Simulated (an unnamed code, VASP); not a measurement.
# Al70NO104 (amorphous Al2O3): VASP beside the unnamed code

Aim: how closely do two programs agree when they are given the same cell, functional and k mesh? Of the first pair: The structure shown is the start of the unnamed-code relaxation below; VASP solves that cell, so the two are compared at the walk's first step.

Main program and level: unnamed code; plane waves, with VASP 6.6.1 beside it; PBE.

## 1. Starting point

The cell holds 175 atoms: 70 Al, 104 O and 1 N. Cell: a = 12.179 Å, b = 12.179 Å, c = 12.179 Å, α = 90.0°, β = 90.0°, γ = 90.0°. It derives from Al2O3 (amorphous Al2O3). As first built, before any earlier steps moved the atoms or strained the cell (in the runner's words): 175 atoms (70 Al, 105 O) placed at random at 3 g/cm^3, melted at 5000 K for 10 ps at fixed volume with the Morse and Coulomb pair potential with partial charges (Pedone, Malavasi, Menziani, Cormack and Segre, J. Phys. Chem. B 110, 11780 (2006)). Quenched from 5000 K to 300 K at 50 K/ps and fixed volume, held 10 ps at zero pressure. Nearest the centre at fractional (0.811, 0.049, 0.613): N175 at 0.00 Å, Al52 at 1.70 Å, Al16 at 1.80 Å, Al51 at 2.53 Å, O161 at 2.65 Å, O80 at 2.68 Å, O119 at 2.72 Å, O85 at 2.74 Å.

## 2. The unnamed code: relaxation, PBE

The unnamed code runs on its default PAW (the set named soft_2) files.

The two programs are compared at the cell with which this relaxation starts, whose forces are those of its first step.

Contents of input.yaml:

```yaml
crystal:
  lattice:
    - [12.179, 0.0, 0.0]
    - [0.0, 12.179, 0.0]
    - [0.0, 0.0, 12.179]
  atoms:
    - { symbol: Al, position: [0.14409, 0.64088, 0.52756] }
    - { symbol: Al, position: [0.33668, 0.00886, 0.86566] }
    - { symbol: Al, position: [0.2856, 0.39198, 0.92215] }
    - { symbol: Al, position: [0.37573, 0.9713, 0.64846] }
    - { symbol: Al, position: [0.98605, 0.3381, 0.98612] }
    - { symbol: Al, position: [0.83927, 0.12987, 0.31898] }
    - { symbol: Al, position: [0.63035, 0.60712, 0.73653] }
    - { symbol: Al, position: [0.07457, 0.19736, 0.34301] }
    - { symbol: Al, position: [0.91469, 0.88639, 0.36753] }
    - { symbol: Al, position: [0.74826, 0.25724, 0.93529] }
    - { symbol: Al, position: [0.92124, 0.26186, 0.75608] }
    - { symbol: Al, position: [0.09513, 0.87894, 0.52946] }
    - { symbol: Al, position: [0.1027, 0.25599, 0.59354] }
    - { symbol: Al, position: [0.0751, 0.7668, 0.94364] }
    - { symbol: Al, position: [0.27817, 0.2117, 0.25706] }
    - { symbol: Al, position: [0.92416, 0.10046, 0.53215], spin: 0.6 }
    - { symbol: Al, position: [0.4851, 0.40546, 0.78567] }
    - { symbol: Al, position: [0.02849, 0.58816, 0.11627] }
    - { symbol: Al, position: [0.94845, 0.16799, 0.11343] }
    - { symbol: Al, position: [0.83696, 0.70743, 0.0085] }
    - { symbol: Al, position: [0.33926, 0.19726, 0.6537] }
    - { symbol: Al, position: [0.80431, 0.37902, 0.31646] }
    - { symbol: Al, position: [0.25051, 0.99607, 0.35314] }
    - { symbol: Al, position: [0.41968, 0.68302, 0.22204] }
    - { symbol: Al, position: [0.59723, 0.50295, 0.19856] }
    - { symbol: Al, position: [0.67786, 0.47015, 0.96447] }
    - { symbol: Al, position: [0.02587, 0.04461, 0.73508] }
    - { symbol: Al, position: [0.99434, 0.67492, 0.75262] }
    - { symbol: Al, position: [0.50461, 0.57474, 0.4255] }
    - { symbol: Al, position: [0.78243, 0.77824, 0.67247] }
    - { symbol: Al, position: [0.64803, 0.26331, 0.15901] }
[... 20 lines left out ...]
    - { symbol: Al, position: [0.67862, 0.00602, 0.6135], spin: 0.6 }
[... 10 lines left out ...]
    - { symbol: Al, position: [0.56468, 0.06502, 0.99737] }
    - { symbol: Al, position: [0.07397, 0.44144, 0.34174] }
    - { symbol: Al, position: [0.72009, 0.71778, 0.41798] }
    - { symbol: Al, position: [0.92982, 0.64459, 0.48159] }
    - { symbol: Al, position: [0.21383, 0.79097, 0.73306] }
    - { symbol: Al, position: [0.65314, 0.92542, 0.38855] }
    - { symbol: Al, position: [0.6495, 0.79835, 0.15022] }
    - { symbol: Al, position: [0.54092, 0.81542, 0.58452] }
    - { symbol: O, position: [0.02284, 0.30655, 0.84905] }
    - { symbol: O, position: [0.50905, 0.74889, 0.12865] }
    - { symbol: O, position: [0.2367, 0.03188, 0.9779] }
    - { symbol: O, position: [0.96824, 0.17639, 0.25594] }
    - { symbol: O, position: [0.87426, 0.24987, 0.01477] }
    - { symbol: O, position: [0.77814, 0.85315, 0.38753] }
    - { symbol: O, position: [0.40729, 0.48507, 0.69222] }
    - { symbol: O, position: [0.37119, 0.27332, 0.3515] }
    - { symbol: O, position: [0.04183, 0.20298, 0.4789] }
    - { symbol: O, position: [0.62707, 0.07698, 0.73018] }
    - { symbol: O, position: [0.15134, 0.30806, 0.28444] }
    - { symbol: O, position: [0.79958, 0.69821, 0.55426] }
    - { symbol: O, position: [0.96159, 0.88612, 0.22719] }
    - { symbol: O, position: [0.64408, 0.58847, 0.45311] }
    - { symbol: O, position: [0.98939, 0.17579, 0.66601] }
    - { symbol: O, position: [0.33456, 0.71049, 0.73728] }
    - { symbol: O, position: [0.25792, 0.92907, 0.73401] }
    - { symbol: O, position: [0.1962, 0.91831, 0.24307] }
    - { symbol: O, position: [0.24224, 0.56414, 0.60148] }
    - { symbol: O, position: [0.25958, 0.24806, 0.92899] }
    - { symbol: O, position: [0.58647, 0.00834, 0.49865] }
    - { symbol: O, position: [0.66883, 0.33399, 0.034] }
    - { symbol: O, position: [0.36646, 0.65376, 0.99489] }
    - { symbol: O, position: [0.94526, 0.67939, 0.90904] }
    - { symbol: O, position: [0.10244, 0.10549, 0.84346] }
    - { symbol: O, position: [0.42951, 0.1045, 0.967] }
    - { symbol: O, position: [0.68571, 0.11887, 0.93698] }
    - { symbol: O, position: [0.44522, 0.27895, 0.70858] }
    - { symbol: O, position: [0.36814, 0.8695, 0.90051] }
    - { symbol: O, position: [0.27823, 0.32702, 0.55834] }
[... 17 lines left out ...]
    - { symbol: "N", position: [0.81149, 0.04922, 0.61287], spin: 0.6 }
[... 49 lines left out ...]
    - { symbol: O, position: [0.71525, 0.71136, 0.78648] }
    - { symbol: O, position: [0.6631, 0.26894, 0.62363] }
    - { symbol: O, position: [0.01731, 0.62534, 0.60924] }
    - { symbol: O, position: [0.58299, 0.52574, 0.84873] }
    - { symbol: O, position: [0.46006, 0.43564, 0.44288] }
    - { symbol: O, position: [0.7883, 0.40433, 0.87182] }
    - { symbol: O, position: [0.40083, 0.01811, 0.3409] }
    - { symbol: O, position: [0.70779, 0.38383, 0.4326] }
magnetization:
  spin_polarized: true
kpoints:
  mp_grid: { grid: [1, 1, 1] }
hamiltonian:
  xc: pbe
scf:
  occupations: { method: fermi_dirac, width: 0.025 }
  lower_state_search: "off"
output:
  forces: true
  eigenvalues: true
relax:
  f_tol: 0.05
  max_steps: 90
```

The run is started by

```sh
dft run input.yaml --threads 4 --pin off --max-ram 8192MiB --backend cpu --events-out ev --progress --plain --runs-dir out
```

Numbers of over 12 decimals in the logs are rounded to 6 here.

The log of the run:

```text
Engine: dft, aarch64-unknown-linux-gnu
Pseudopotentials: kind: paw
Pseudopotential: Al, paw, valence charge 3, recommended cutoff 420 eV (normal), Al.paw
Pseudopotential: O, paw, valence charge 6, recommended cutoff 420 eV (normal), O.paw
Pseudopotential: N, paw, valence charge 5, recommended cutoff 420 eV (normal), N.paw
Functional definition: PBE
  parameter kappa = 0.804
  parameter beta = 0.066725
  exchange = pbe_x(kappa = kappa, mu = beta*pi^2/3)
  correlation = pbe_c(beta = beta)
Crystal: 175 atoms, lattice volume = 1806.487 Å³
Basis set: ecut = 420 eV, 35513 PW (Γ), exchange–correlation on 180×180×180 points (8 copies of the dense FFT grid, shifted against one another)
Bands: 596, of which v1, the nominal top of the filled ones, is band 420 counted from 1 (419 counted from 0)
Symmetry: 1 space group operations
Space group: P1 (ITA 1), of the structure as read, at distance tolerance 1.2e-4 Å
Magnetic group: BNS 1.1 (UNI 1), of the structure as read, at distance tolerance 1.2e-4 Å
k-points: 1
Non-local potential: Al, projectors of the file, l = 0: 2, l = 1: 2, l = 2: 1
Non-local potential: O, projectors of the file, l = 0: 2, l = 1: 2, l = 2: 1
Non-local potential: N, projectors of the file, l = 0: 2, l = 1: 2, l = 2: 1
PAW form: soft (Blöchl's): semilocal exchange-correlation on the pseudo side does not see the compensation charge
PAW one-centre angular grid: Al, 110 points (default); XC on 64 Gauss nodes
PAW one-centre angular grid: O, 110 points (default); XC on 64 Gauss nodes
PAW one-centre angular grid: N, 110 points (default); XC on 64 Gauss nodes
Initial density: superposition of atomic densities (chi_scale 0.1, normalization cell, long waves kept (reshape's long-wave potential 0.28 eV rms))
Starting moments: Σ|m| = 1.8 μB on 3 of 175 sites
Initial wavefunctions: pseudopotential atomic-orbital guess
Functional: x = pbe(κ = 0.804, μ = 0.219515), c = pbe(β = 0.066725)
SCF iter   1: F=—  HF=-97350.777366 eV  |F-HF|=—  |Δ(HF+E_count)|=         —  Δρ=6.71e-2 (↑6.54e-2 ↓6.71e-2)  dr2=3.38e2  dr2_m=2.65e-1  M=0.002 μB ∫|m|=0.230 μB  β_m=0.30  ethr=3.10e-3  ⟨swp⟩=6.0  Hψ=5135  notcnv=0  defer=127
preconditioner: auto → Resta (q_TF=auto, 2.401 Å⁻¹)  ε∞=3.1  [insulator: Δε(μ)=5.521 eV  Ē_g=17.298 eV  σ=0.025 eV  W_gap=0.57  n_scr=436 (ndim 8)  ℏωp=25.3 eV  f_vac=0.003  D(μ)=25.07/eV (n_scr^D=122)  ε∞_Penn≈3.1]
spin=Collinear: Resta preconditioning applied to the charge; magnetization (m = ρ↑ − ρ↓) channel mixes plain (no charge-response kernel on spin).
SCF iter   2: F=—  HF=-97274.328312 eV  |F-HF|=—  |Δ(HF+E_count)|=    7.64e1  Δρ=3.09e-2 (↑3.03e-2 ↓3.09e-2)  dr2=7.58e1  dr2_m=2.78e-1  M=1.000 μB ∫|m|=1.065 μB  β_m=0.30  ethr=3.10e-3  ⟨swp⟩=3.0  Hψ=2228  notcnv=0  defer=338
SCF iter   3: F=—  HF=-97256.492954 eV  |F-HF|=—  |Δ(HF+E_count)|=    1.78e1  Δρ=1.75e-2 (↑1.69e-2 ↓1.75e-2)  dr2=1.14e1  dr2_m=1.47e-1  M=1.000 μB ∫|m|=1.059 μB  β_m=0.30  ethr=3.10e-3  ⟨swp⟩=2.0  Hψ=2134  notcnv=0  defer=338
SCF iter   4: F=—  HF=-97255.315509 eV  |F-HF|=—  |Δ(HF+E_count)|=    1.18e0  Δρ=9.93e-3 (↑9.45e-3 ↓9.93e-3)  dr2=3.44e0  dr2_m=9.36e-2  M=1.000 μB ∫|m|=1.115 μB  β_m=0.30  ethr=1.36e-3  ⟨swp⟩=3.0  Hψ=1186  notcnv=0  defer=338
SCF iter   5: F=—  HF=-97255.391007 eV  |F-HF|=—  |Δ(HF+E_count)|=   7.55e-2  Δρ=2.64e-3 (↑2.64e-3 ↓2.43e-3)  dr2=1.21e-1  dr2_m=6.60e-2  M=1.000 μB ∫|m|=1.061 μB  β_m=0.30  ethr=4.10e-4  ⟨swp⟩=2.5  Hψ=2035  notcnv=0  defer=338
SCF iter   6: F=—  HF=-97255.494933 eV  |F-HF|=—  |Δ(HF+E_count)|=   1.04e-1  Δρ=1.89e-3 (↑1.89e-3 ↓1.64e-3)  dr2=3.76e-2  dr2_m=3.82e-2  M=1.000 μB ∫|m|=1.060 μB  β_m=0.30  ethr=1.45e-5  ⟨swp⟩=2.0  Hψ=1502  notcnv=0  defer=338
SCF iter   7: F=—  HF=-97255.555296 eV  |F-HF|=—  |Δ(HF+E_count)|=   6.04e-2  Δρ=1.24e-3 (↑1.24e-3 ↓1.13e-3)  dr2=7.43e-3  dr2_m=2.17e-2  M=1.000 μB ∫|m|=1.061 μB  β_m=0.30  ethr=4.49e-6  ⟨swp⟩=2.0  Hψ=1500  notcnv=0  defer=338
SCF iter   8: F=—  HF=-97255.574137 eV  |F-HF|=—  |Δ(HF+E_count)|=   1.88e-2  Δρ=8.89e-4 (↑8.60e-4 ↓8.89e-4)  dr2=1.67e-3  dr2_m=1.23e-2  M=1.000 μB ∫|m|=1.064 μB  β_m=0.30  ethr=8.85e-7  ⟨swp⟩=2.0  Hψ=1840  notcnv=0  defer=338
Mixer restart at iter 8: flushing history
spin-set hold released at iteration 8 (site moments contracting): the magnetisation degrees of freedom join the quasi-Newton model from the next iteration; the mixer history was flushed
SCF iter   9: F=—  HF=-97255.581056 eV  |F-HF|=—  |Δ(HF+E_count)|=   6.92e-3  Δρ=6.80e-4 (↑6.50e-4 ↓6.80e-4)  dr2=1.05e-3  dr2_m=7.12e-3  M=1.000 μB ∫|m|=1.067 μB  β_m=0.65  ethr=1.99e-7  ⟨swp⟩=2.5  Hψ=1746  notcnv=0  defer=338
SCF iter  10: F=—  HF=-97255.591091 eV  |F-HF|=—  |Δ(HF+E_count)|=   1.00e-2  Δρ=8.96e-5 (↑6.17e-5 ↓8.96e-5)  dr2=1.84e-4  dr2_m=4.73e-5  M=1.000 μB ∫|m|=1.081 μB  β_m=0.79  ethr=1.25e-7  ⟨swp⟩=3.0  Hψ=2333  notcnv=0  defer=338
[...]
- { symbol: Al, position: [0.649816, 0.797695, 0.149285] }
    - { symbol: Al, position: [0.538661, 0.812023, 0.581779] }
    - { symbol: O, position: [0.024032, 0.307259, 0.850659] }
    - { symbol: O, position: [0.509528, 0.748765, 0.127165] }
    - { symbol: O, position: [0.237232, 0.031476, 0.978309] }
    - { symbol: O, position: [0.967789, 0.174526, 0.258206] }
    - { symbol: O, position: [0.875583, 0.249034, 0.015965] }
    - { symbol: O, position: [0.776626, 0.852539, 0.386659] }
    - { symbol: O, position: [0.405100, 0.484860, 0.691359] }
    - { symbol: O, position: [0.371146, 0.272598, 0.351336] }
    - { symbol: O, position: [0.042044, 0.201830, 0.480449] }
    - { symbol: O, position: [0.618009, 0.078207, 0.732758] }
    - { symbol: O, position: [0.151962, 0.308799, 0.285630] }
    - { symbol: O, position: [0.799510, 0.698866, 0.554486] }
    - { symbol: O, position: [0.961757, 0.886072, 0.228080] }
    - { symbol: O, position: [0.644220, 0.587576, 0.452813] }
    - { symbol: O, position: [0.991915, 0.178096, 0.667828] }
    - { symbol: O, position: [0.335032, 0.711177, 0.736420] }
    - { symbol: O, position: [0.257054, 0.928773, 0.732889] }
    - { symbol: O, position: [0.196456, 0.917926, 0.243367] }
    - { symbol: O, position: [0.241961, 0.564873, 0.600766] }
    - { symbol: O, position: [0.260689, 0.248579, 0.929497] }
    - { symbol: O, position: [0.581951, 0.00673825, 0.497403] }
    - { symbol: O, position: [0.670648, 0.332762, 0.033477] }
    - { symbol: O, position: [0.367137, 0.654078, 0.994381] }
    - { symbol: O, position: [0.946165, 0.680247, 0.909374] }
[...]
- { symbol: N, position: [0.806743, 0.052299, 0.629721] }
[...]
- { symbol: O, position: [0.715799, 0.710511, 0.786108] }
    - { symbol: O, position: [0.662454, 0.268285, 0.624170] }
    - { symbol: O, position: [0.016826, 0.625633, 0.609169] }
    - { symbol: O, position: [0.582955, 0.526319, 0.848340] }
    - { symbol: O, position: [0.459641, 0.435270, 0.442393] }
    - { symbol: O, position: [0.789454, 0.404299, 0.871904] }
    - { symbol: O, position: [0.399208, 0.018039, 0.340502] }
    - { symbol: O, position: [0.708619, 0.382951, 0.433035] }
```

It took 11 min on 4 threads of Arm Neoverse V2, shared host; peak memory 5 GiB.

Reading the cycles: dr2 is the Hartree energy of the density residual (eV), the measure of convergence; HF is the Harris–Foulkes estimate of the energy, which meets the free energy F at convergence.

## 3. VASP: single point, PBE, start cell, pair 1

The same cell, functional, mesh and smearing now go to VASP, with its own data sets.

Lines of VASP's logs that name or quote its potential files are left out.

Contents of INCAR:

```
SYSTEM = Al70NO104
PREC = Accurate
ENCUT = 520
EDIFF = 1E-06
NELM = 200
ISMEAR = -1
SIGMA = 0.025
LREAL = Auto
ALGO = Normal
GGA = PE
NBANDS = 542
ISPIN = 2
MAGMOM = 0 -0 0 0 -0 0 0 -0 -0 0 -0 0 -0 -0 -0 -0 -0 -0 -0 -0 0 -0 0 -0 -0 0 -0 0 -0 -0 0 -0 0 0 -0 -0 0 0 -0 0 0 0 -0 -0 -0 0 0 -0 0 0 -0 -0 0 0 0 -0 -0 0 -0 -0 0 -0 -0 0 0 -0 -0 0 0 0 -0 0 -0 0 0 0 0 -0 0 0.02 0 -0 0 0 0 -0 0 0 0 0 0 0 0 0 0 0 0 0 0 -0 -0 -0 0 0 0 0 0.02 0 0 0 0 0 -0 0 -0 0 0 0.02 0.01 0 0 0 0 0 0 0 0 0 0 0 -0 0 -0 0.01 0 0 0 0 0 -0 -0 0 0 0 -0 0 0 0 0 -0 0 0 -0 -0 0 0 0 0 -0 0 0.03 0 -0 0 0 -0 -0 0.01 0 0 0 0 0 0 0.56
LORBIT = 11
LWAVE = .FALSE.
LCHARG = .FALSE.
ISIF = 2
LASPH = .TRUE.
GGA_COMPAT = .FALSE.
```

Contents of POSCAR:

```
Al70NO104
1.0
   12.1790000000      0.0000000000      0.0000000000
    0.0000000000     12.1790000000      0.0000000000
    0.0000000000      0.0000000000     12.1790000000
Al O N
70 104 1
Direct
    0.1440922900      0.6408818458      0.5275638394
    0.3366778882      0.0088595123      0.8656622054
[... 3 atom lines left out ...]
    0.8392725183      0.1298710896      0.3189834962
[... 2 atom lines left out ...]
    0.9146892191      0.8863864028      0.3675260695
    0.7482634042      0.2572378685      0.9352902537
    0.9212414812      0.2618605797      0.7560801379
    0.0951309631      0.8789391576      0.5294605468
    0.1027013712      0.2559898185      0.5935380573
[... 2 atom lines left out ...]
    0.9241563347      0.1004598079      0.5321537072
[... 10 atom lines left out ...]
    0.0258724033      0.0446095739      0.7350767715
[... 2 atom lines left out ...]
    0.7824287708      0.7782412349      0.6724690040
[... 6 atom lines left out ...]
    0.5721816241      0.2096231218      0.7229986042
[... 7 atom lines left out ...]
    0.6987191067      0.2474915839      0.4870514821
[... 5 atom lines left out ...]
    0.7566220544      0.0637901306      0.8130388373
    0.6786189342      0.0060185565      0.6134986452
[... 3 atom lines left out ...]
    0.7314229411      0.3616635192      0.7287872568
    0.4774119386      0.0910665900      0.4461696363
[... 1 atom line left out ...]
    0.8983496182      0.8900238115      0.8532063388
[... 8 atom lines left out ...]
    0.6531406519      0.9254208063      0.3885540685
[... 1 atom line left out ...]
    0.5409229001      0.8154199852      0.5845225388
[... 5 atom lines left out ...]
    0.7781427047      0.8531488628      0.3875277116
[... 2 atom lines left out ...]
    0.0418260941      0.2029805403      0.4788981033
    0.6270711881      0.0769767633      0.7301831021
[... 1 atom line left out ...]
    0.7995812464      0.6982100337      0.5542573282
[... 2 atom lines left out ...]
    0.9893915757      0.1757861893      0.6660070613
[... 5 atom lines left out ...]
    0.5864685114      0.0083422284      0.4986534198
[... 3 atom lines left out ...]
    0.1024386239      0.1054930618      0.8434600542
[... 1 atom line left out ...]
    0.6857131127      0.1188685442      0.9369816898
[... 9 atom lines left out ...]
    0.0356433205      0.9883980622      0.6023318827
[... 3 atom lines left out ...]
    0.5931767797      0.7966499713      0.4449380080
[... 1 atom line left out ...]
    0.9947614747      0.8011905739      0.4547910337
[... 4 atom lines left out ...]
    0.6783972412      0.8644469989      0.6269069710
    0.9033992939      0.0319073816      0.8161507513
[... 6 atom lines left out ...]
    0.9128089334      0.7996961984      0.7318663273
[... 2 atom lines left out ...]
    0.6089990968      0.3189834962      0.8161835947
[... 4 atom lines left out ...]
    0.7944823056      0.2126775597      0.7995894573
[... 4 atom lines left out ...]
    0.9303801626      0.0256260777      0.4017571229
[... 4 atom lines left out ...]
    0.4917234584      0.8952294934      0.7136464406
[... 8 atom lines left out ...]
    0.7125626078      0.0523524099      0.3326627802
    0.5652106084      0.2097298629      0.4252073241
[... 6 atom lines left out ...]
    0.8277937433      0.1972904179      0.4539124723
[... 1 atom line left out ...]
    0.0535019296      0.8983414073      0.8624107070
    0.7474341079      0.9139338205      0.8430987766
    0.8673125872      0.3609491748      0.6694966746
[... 1 atom line left out ...]
    0.7152475573      0.7113638230      0.7864767222
    0.6631004188      0.2689383365      0.6236308400
[... 6 atom lines left out ...]
    0.8114869858      0.0492158634      0.6128664094
```

Contents of KPOINTS:

```
Automatic mesh
0
Gamma
1 1 1
0 0 0
```

PAW data sets: Al, O and N (PBE family, release 64).

The run is started by

```sh
export OMP_NUM_THREADS=3
mpirun -np 1 vasp_gam
```

The log of the run:

```text
[banner, memory and clock lines left out]
running    1 mpi-ranks, on    1 nodes
[...]
Offloading initialized ...    1 GPUs detected
[...]
LDA part: xc-table for (Slater+PW92), standard interpolation
 POSCAR, INCAR and KPOINTS ok, starting setup
[...]
entering main loop
       N       E                     dE             d eps       ncg     rms          rms(c)
DAV:   1     0.727185031716E+04    0.72719E+04   -0.49597E+05  2192   0.154E+03
DAV:   2    -0.828023916052E+03   -0.80999E+04   -0.78207E+04  2684   0.369E+02
DAV:   3    -0.145124479968E+04   -0.62322E+03   -0.61867E+03  2552   0.107E+02
DAV:   4    -0.146235394067E+04   -0.11109E+02   -0.11066E+02  2552   0.158E+01
[...]
DAV:  17    -0.128077997672E+04    0.71198E-05   -0.71610E-05  2576   0.265E-02    0.214E-02
DAV:  18    -0.128077997848E+04   -0.17657E-05   -0.72005E-05  2448   0.132E-02    0.904E-03
DAV:  19    -0.128077997861E+04   -0.13226E-06   -0.57208E-06  2232   0.470E-03
   1 F= -.12807800E+04 E0= -.12807800E+04  d E =-.285920E-07  mag=     1.0000
```

Parts of OUTCAR (step 3):

```text
 magnetization (x)
# of ion       s       p       d       tot
------------------------------------------
    1       -0.000   0.000   0.000   0.000
    2       -0.000  -0.000   0.000  -0.000
    3       -0.000   0.000   0.000  -0.000
    4        0.000   0.000   0.000   0.000
    5       -0.000   0.000   0.000  -0.000
    6        0.000   0.000   0.000   0.000
[...]
173       -0.000   0.000   0.000   0.000
  174        0.000   0.000   0.000   0.000
  175        0.016   0.517   0.000   0.533
--------------------------------------------------
tot          0.012   0.639   0.000   0.651
```

The run ends at a pressure of 8.50 GPa, with forces up to 2.5 eV/Å.

## 4. Differences

Known differences besides the potentials themselves: VASP starts from the moments at which the unnamed code ended; the cutoff is 420 eV in the unnamed code and 520 eV in VASP (PREC = Accurate, projectors in real space). Total energies have different zeros and are not compared.

Forces on 10 of the 175 atoms, those with the largest forces and the largest differences (eV/Å; atoms numbered as in POSCAR):

```csv
atom,"unnamed code x, y, z","VASP x, y, z"
Al15,"0.011, 0.021, 0.003","0.022, 0.024, 0.035"
Al16,"1.275, 0.385, -0.766","1.284, 0.402, -0.755"
Al34,"-0.013, 0.007, -0.006","0.007, -0.009, -0.026"
Al40,"0.001, 0.009, -0.013","0.011, 0.018, -0.046"
Al51,"0.061, -0.127, -0.410","0.061, -0.123, -0.409"
Al52,"-2.312, -0.757, 0.066","-2.330, -0.756, 0.061"
O80,"-0.350, 0.215, 0.084","-0.345, 0.225, 0.083"
O85,"0.220, 0.197, 0.041","0.226, 0.192, 0.032"
O119,"0.211, -0.110, 0.259","0.206, -0.102, 0.256"
N175,"1.167, 0.362, 0.631","1.188, 0.371, 0.631"
```

The forces differ by 9.5 meV/Å r.m.s., which is 6.4 % of the r.m.s. force of 0.147 eV/Å (both taken over all components). Moments aren't recorded for both runs of this pair, so they may hold unlike magnetic states.

## 5. The unnamed code: relaxation, PBE

This run makes the geometry at which the two programs are then compared.

The structure compared here is the end of the unnamed-code relaxation.

This is the run of step 2 again, met here at its other cell.

(Continued in part 2 of 2.)

[Lines on the potential files, build, host, timing and source positions are cut from VASP's logs without a mark.]

[Logs are printed without paths, hosts, clocks, repeated set-up lines and the standing remarks that a program may print on its own settings, such as how far it seeks lower states.]

[Hosts, paths, dates, database ids (printed as entryN), source tags and the programs' standing remarks are cut or masked in the printed files.]

[VASP runs that did not converge can be left out without a line of their own.]
